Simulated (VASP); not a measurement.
# IrRu (P1) in VASP: single point with PBEsol

Aim: the single point of IrRu with PBEsol.

Program: VASP 6.6.1. These are calculated values, not measurements. Logs are shortened: lines on timing, memory, paths and dates and some standing lists are left out, and cuts for length are marked.

## (1) The cell of the first run

The typed cell holds 2 atoms: a = 2.664 Å, b = 2.712 Å, c = 4.294 Å, α = 88.23°, β = 90.75°, γ = 118.86°.

## (2) Single point, PBEsol

Contents of INCAR:

```
SYSTEM = IrRu
  PREC = Accurate
  ENCUT = 500
  EDIFF = 1E-6
  ISMEAR = 1
  SIGMA = 0.1
  LREAL = .FALSE.
  LASPH = .TRUE.
  NELM = 120
  ALGO = Normal
  ISIF = 2
  LWAVE = .FALSE.
  LCHARG = .FALSE.
  GGA = PS
  NBANDS = 18
  GGA_COMPAT = .FALSE.
```

Contents of KPOINTS:

```
regular mesh
0
G
  8 8 5
  0 0 0
```

Contents of POSCAR:

```
IrRu
1.0
    2.6643658651      0.0133020965     -0.0176192679
   -1.3206637977      2.3687047327      0.0416792347
   -0.0279965059      0.0603201999      4.2936723592
Ru Ir
1 1
Direct
    0.6317800000      0.3166000000      0.9512900000
    0.9547500000      0.0243600000      0.5138200000
```

Potentials or basis: VASP PAW PBE potentials, release 64 (Ru_pv, Ir).

Started as:

```bash
$ cat potpaw_PBE.64/Ru_pv/POTCAR potpaw_PBE.64/Ir/POTCAR > POTCAR
$ mpirun -np 1 vasp_std > vasp.out
```

OUTCAR:

```text
SYSTEM = IrRu
   PREC = Accurate
   ENCUT = 500
   EDIFF = 1E-6
   ISMEAR = 1
   LREAL = .FALSE.
   LASPH = .TRUE.
   NELM = 120
   ISIF = 2
   GGA = PS

 ion  position               nearest neighbor table
   1  0.632  0.317  0.951-   2 2.39   2 2.46   2 2.49   2 2.77   2 2.89   2 2.98
   2  0.955  0.024  0.514-   1 2.39   1 2.46   1 2.49   1 2.77   1 2.89   1 2.98

  LATTYP: Found a triclinic cell.
 ALAT       =     2.7123149035
 B/A-ratio  =     2.2981892411
 C/A-ratio  =     1.0083533372
 COS(alpha) =     0.0028125834
 COS(beta)  =     0.5215206734
 COS(gamma) =     0.6202052853

  Lattice vectors:

 A1 = (   1.3206637977,  -2.3687047327,  -0.0416792347)
 A2 = (   3.9570331569,  -2.2950824363,   4.2343738566)
 A3 = (  -1.3437020674,  -2.3820068292,  -0.0240599668)

Analysis of symmetry for initial positions (statically):
=====================================================================
 Subroutine PRICEL returns:
 Original cell was already a primitive cell.

 Routine SETGRP: Setting up the symmetry group for a
 triclinic supercell.

 Subroutine GETGRP returns: Found  1 space group operations
 (whereof  1 operations were pure point group operations)
 out of a pool of  2 trial point group operations.

The static configuration has the point symmetry C_1 .

Analysis of symmetry for dynamics (positions and initial velocities):
=====================================================================
 Subroutine PRICEL returns:
 Original cell was already a primitive cell.

 Routine SETGRP: Setting up the symmetry group for a
 triclinic supercell.

 Subroutine GETGRP returns: Found  1 space group operations
 (whereof  1 operations were pure point group operations)
 out of a pool of  2 trial point group operations.

The dynamic configuration has the point symmetry C_1 .

 Subroutine INISYM returns: Found  1 space group operations
 (whereof  1 operations are pure point group operations),
 and found     1 'primitive' translations

----------------------------------------------------------------------------------------

                                     Primitive cell

  volume of cell :      27.1667

  direct lattice vectors                    reciprocal lattice vectors
     2.664365865  0.013302097 -0.017619268     0.374278693  0.208686541 -0.000491309
    -1.320663798  2.368704733  0.041679235    -0.002141503  0.421082004 -0.005929587
    -0.027996506  0.060320200  4.293672359     0.001556656 -0.003231144  0.232956407

  length of vectors
     2.664457327  2.712314904  4.294187311     0.428526375  0.421129196  0.232984014

  position of ions in fractional coordinates (direct lattice)
     0.631780000  0.316600000  0.951290000
     0.954750000  0.024360000  0.513820000

  ion indices of the primitive-cell ions
   primitive index   ion index
                 1           1
                 2           2

----------------------------------------------------------------------------------------

 KPOINTS: regular mesh

Automatic generation of k-mesh.
 Grid dimensions read from file:
 generate k-points for:    8    8    5

 Generating k-lattice:

  Cartesian coordinates                     Fractional coordinates (reciprocal lattice)
     0.046784837  0.026085818 -0.000061414     0.125000000 -0.000000000  0.000000000
    -0.000267688  0.052635250 -0.000741198     0.000000000  0.125000000 -0.000000000
     0.000311331 -0.000646229  0.046591281     0.000000000 -0.000000000  0.200000000

  Length of vectors
     0.053565797  0.052641150  0.046596803

  Shift w.r.t. Gamma in fractional coordinates (k-lattice)
     0.000000000  0.000000000  0.000000000

 Subroutine IBZKPT returns following result:
 ===========================================

 Found    162 irreducible k-points:

 Following reciprocal coordinates:
            Coordinates               Weight
  0.000000  0.000000  0.000000      1.000000
  0.125000  0.000000  0.000000      2.000000
  0.250000  0.000000  0.000000      2.000000
  0.375000  0.000000  0.000000      2.000000
  0.500000  0.000000  0.000000      1.000000
  0.000000  0.125000 -0.000000      2.000000
[... 16 lines left out ...]
  0.125000  0.375000  0.000000      2.000000
  0.250000  0.375000  0.000000      2.000000
 [... further k-points ...]
   k-points           NKPTS =    162   k-points in BZ     NKDIM =    162   number of bands    NBANDS=     18
   number of dos      NEDOS =    301   number of ions     NIONS =      2
   total plane-waves  NPLWV =  12800
   dimension x,y,z NGX =    20 NGY =   20 NGZ =   32
   dimension x,y,z NGXF=    40 NGYF=   40 NGZF=   64
   ions per type =               1   1
   NGX,Y,Z   is equivalent  to a cutoff of  12.48, 12.26, 12.39 a.u.
   NGXF,Y,Z  is equivalent  to a cutoff of  24.96, 24.52, 24.78 a.u.
 SYSTEM =  IrRu
   PREC   = accura    normal or accurate (medium, high low for compatibility)
   ISTART =      0    job   : 0-new  1-cont  2-samecut
   ICHARG =      2    charge: 1-file 2-atom 10-const
   ISPIN  =      1    spin polarized calculation?
   LNONCOLLINEAR =      F non collinear calculations
   LSORBIT =      F    spin-orbit coupling
   LASPH  =      T    aspherical Exc in radial PAW
   ENCUT  =  500.0 eV  36.75 Ry    6.06 a.u.   4.86  4.95  7.83*2*pi/ulx,y,z
   NELM   =    120;   NELMIN=  2; NELMDL= -5     # of ELM steps
   EDIFF  = 0.1E-05   stopping-criterion for ELM
   LREAL  =      F    real-space projection
   EDIFFG = 0.1E-04   stopping-criterion for IOM
   NSW    =      0    number of steps for IOM
   IBRION =     -1    ionic relax: 0-MD 1-quasi-New 2-CG
   NFREE  =      0    steps in history (QN), initial steepest desc. (CG)
   ISIF   =      2    stress and relaxation
   ISYM   =      2    0-nonsym 1-usesym 2-fastsym
   POTIM  = 0.5000    time-step for ionic-motion
   TEBEG  =    0.0;   TEEND  =   0.0 temperature during run
   PSTRESS=    0.0 pullay stress
   NELECT =      23.0000    total number of electrons
   NUPDOWN=      -1.0000    fix difference up-down
   EMIN   =  10.00;   EMAX   =-10.00  energy-range for DOS
   EFERMI =   0.00;   METHOD = LEGACY
   ISMEAR =     1;   SIGMA  =   0.10  broadening in eV -4-tet -1-fermi 0-gaus
   EFERMI_NEDOS =   21; number of points for ismear=-14 and -15
   IALGO  =     38    algorithm
   IMIX   =      4    mixing-type and parameters
     AMIX     =   0.40;   BMIX     =  1.00
     AMIX_MAG =   1.60;   BMIX_MAG =  1.00
  volume/ion in A,a.u.               =      13.58        91.67
  Fermi-wavevector in a.u.,A,eV,Ry     =   1.548716  2.926648 32.633844  2.398520
  Thomas-Fermi vector in A             =   2.653626
   LORBIT       =      0    0 simple, 1 ext, 2 COOP (PROOUT), +10 PAW based schemes
   GGA     = PS    functional components
   LHFCALC =     F    Hartree Fock is set to
   AEXX    =    0.0000 exact exchange contribution
   IVDW    =     0    specifies the selected vdW correction
   LEPSILON=     F    determine dielectric tensor
   LRPA    =     F    only Hartree local field effects (RPA)
 non-spin polarized calculation
 Methfessel and Paxton  Order N= 1 SIGMA  =   0.10
  energy-cutoff  :      500.00
  volume of cell :       27.17
 maximum number of plane-waves:       705
   NGX =  9   NGY =  9   NGZ = 15

 number of electron      23.0000002 magnetization

 Free energy of the ion-electron system (eV)
  ---------------------------------------------------
  ext. energy  EPLUGINS =         0.00000000
  ---------------------------------------------------
  free energy    TOTEN  =       -19.42149486 eV

  energy without entropy =      -19.42141077  energy(sigma->0) =      -19.42146683

 E-fermi :  12.0300     XC(G=0): -14.2578

 val. band max:       12.0276843349   @ k =  -0.3750  -0.2500   0.2000
 cond. band min:      12.0401467933   @ k =   0.1250   0.2500   0.4000
 fundamental gap:      0.0124624583
 Fermi energy:        12.0299757046

 k-point     1 :       0.0000    0.0000    0.0000
  band No.  band energies     occupation
      1     -31.4240      2.00000
      2     -30.8510      2.00000
      3     -30.8283      2.00000
      4       1.6489      2.00000
      5       4.4062      2.00000
      6       7.6043      2.00000
[... 10 lines left out ...]
     17      22.1543      0.00000
     18      26.2347      0.00000

 k-point     2 :       0.1250    0.0000    0.0000
  band No.  band energies     occupation
      1     -31.4106      2.00000
      2     -30.9471      2.00000
      3     -30.8769      2.00000
      4       2.2716      2.00000
      5       4.8322      2.00000
      6       7.2497      2.00000
[... 10 lines left out ...]
     17      22.1546      0.00000
     18      27.2933      0.00000

 k-point     3 :       0.2500    0.0000    0.0000
  band No.  band energies     occupation
      1     -31.3783      2.00000
      2     -31.2264      2.00000
      3     -30.9406      2.00000
      4       3.7186      2.00000
      5       5.3689      2.00000
      6       6.4788      2.00000
[... 10 lines left out ...]
     17      22.1545      0.00000
     18      25.6152      0.00000

 k-point     4 :       0.3750    0.0000    0.0000
  band No.  band energies     occupation
      1     -31.4988      2.00000
      2     -31.3449      2.00000
      3     -31.0034      2.00000
      4       4.2513      2.00000
      5       5.3177      2.00000
      6       5.7090      2.00000
[... 375 lines left out ...]
      4       4.1012      2.00000
      5       5.1946      2.00000
      6       5.6223      2.00000
[... 10 lines left out ...]
     17      22.1180      0.00000
     18      22.2398      0.00000

 k-point    23 :       0.1250    0.3750    0.0000
  band No.  band energies     occupation
      1     -31.5025      2.00000
      2     -31.3372      2.00000
      3     -31.0704      2.00000
      4       4.5285      2.00000
      5       5.2481      2.00000
      6       5.6550      2.00000
[... 10 lines left out ...]
     17      22.1459      0.00000
     18      23.0405      0.00000

 k-point    24 :       0.2500    0.3750    0.0000
  band No.  band energies     occupation
      1     -31.4361      2.00000
      2     -31.3264      2.00000
      3     -31.2684      2.00000
      4       5.0507      2.00000
      5       5.8363      2.00000
      6       6.2802      2.00000
[... 10 lines left out ...]
     17      22.1497      0.00000
     18      23.2945      0.00000

 [... further k-points ...]

------------------------ aborting loop because EDIFF is reached ----------------------------------------

  FORCE on cell =-STRESS in cart. coord.  units (eV):
  Direction    XX          YY          ZZ          XY          YZ          ZX
  --------------------------------------------------------------------------------------
  -------------------------------------------------------------------------------------
  Total        3.7902088      0.9617827      5.9328394     -0.6313344      0.4985930     -0.5515188
  in kB      223.5302824     56.7218224    349.8934577    -37.2333987     29.4048801    -32.5262192
  external PRESSURE =     210.0485208 kB  Pullay stress =       0.0000000 kB

 VOLUME and BASIS-vectors are now :
 -----------------------------------------------------------------------------
  energy-cutoff  :      500.00
  volume of cell :       27.17
      direct lattice vectors                 reciprocal lattice vectors
     2.664365865  0.013302097 -0.017619268     0.374278693  0.208686541 -0.000491309
    -1.320663798  2.368704733  0.041679235    -0.002141503  0.421082004 -0.005929587
    -0.027996506  0.060320200  4.293672359     0.001556656 -0.003231144  0.232956407

 POSITION                                       TOTAL-FORCE (eV/Angst)
 -----------------------------------------------------------------------------------
      1.23854      0.81572      4.08659        -0.715967      0.724866      4.744597
      2.49725      0.10140      2.19037         0.715967     -0.724866     -4.744597
 -----------------------------------------------------------------------------------
    total drift:                                0.000186      0.000523      0.000046

  FREE ENERGIE OF THE ION-ELECTRON SYSTEM (eV)
  ---------------------------------------------------
  free  energy   TOTEN  =       -19.4214948596 eV

  energy  without entropy=      -19.4214107687  energy(sigma->0) =      -19.42146683
```

Wall time 59 s (1 thread of Intel Xeon (Emerald Rapids), shared host); peak memory 0.2 GiB.

What came out:

```yaml
Free_energy: -19.4215 eV
Pressure: 21.0 GPa
Largest_force: 4.853 eV/Å
Band_gap_on_the_k_mesh: zero (an odd number of electrons rules out a gap without spin polarisation)
```

Forces on the atoms (eV/Å):
```
Ru  -0.716  0.725  4.745
Ir   0.716 -0.725 -4.745
```

Caveat: the stress differs along the axes, from 6 to 35 GPa; the PAW data sets were made with another functional, which shifts forces and pressure a little; spin-orbit coupling is left out, which moves the levels of the heavy elements.
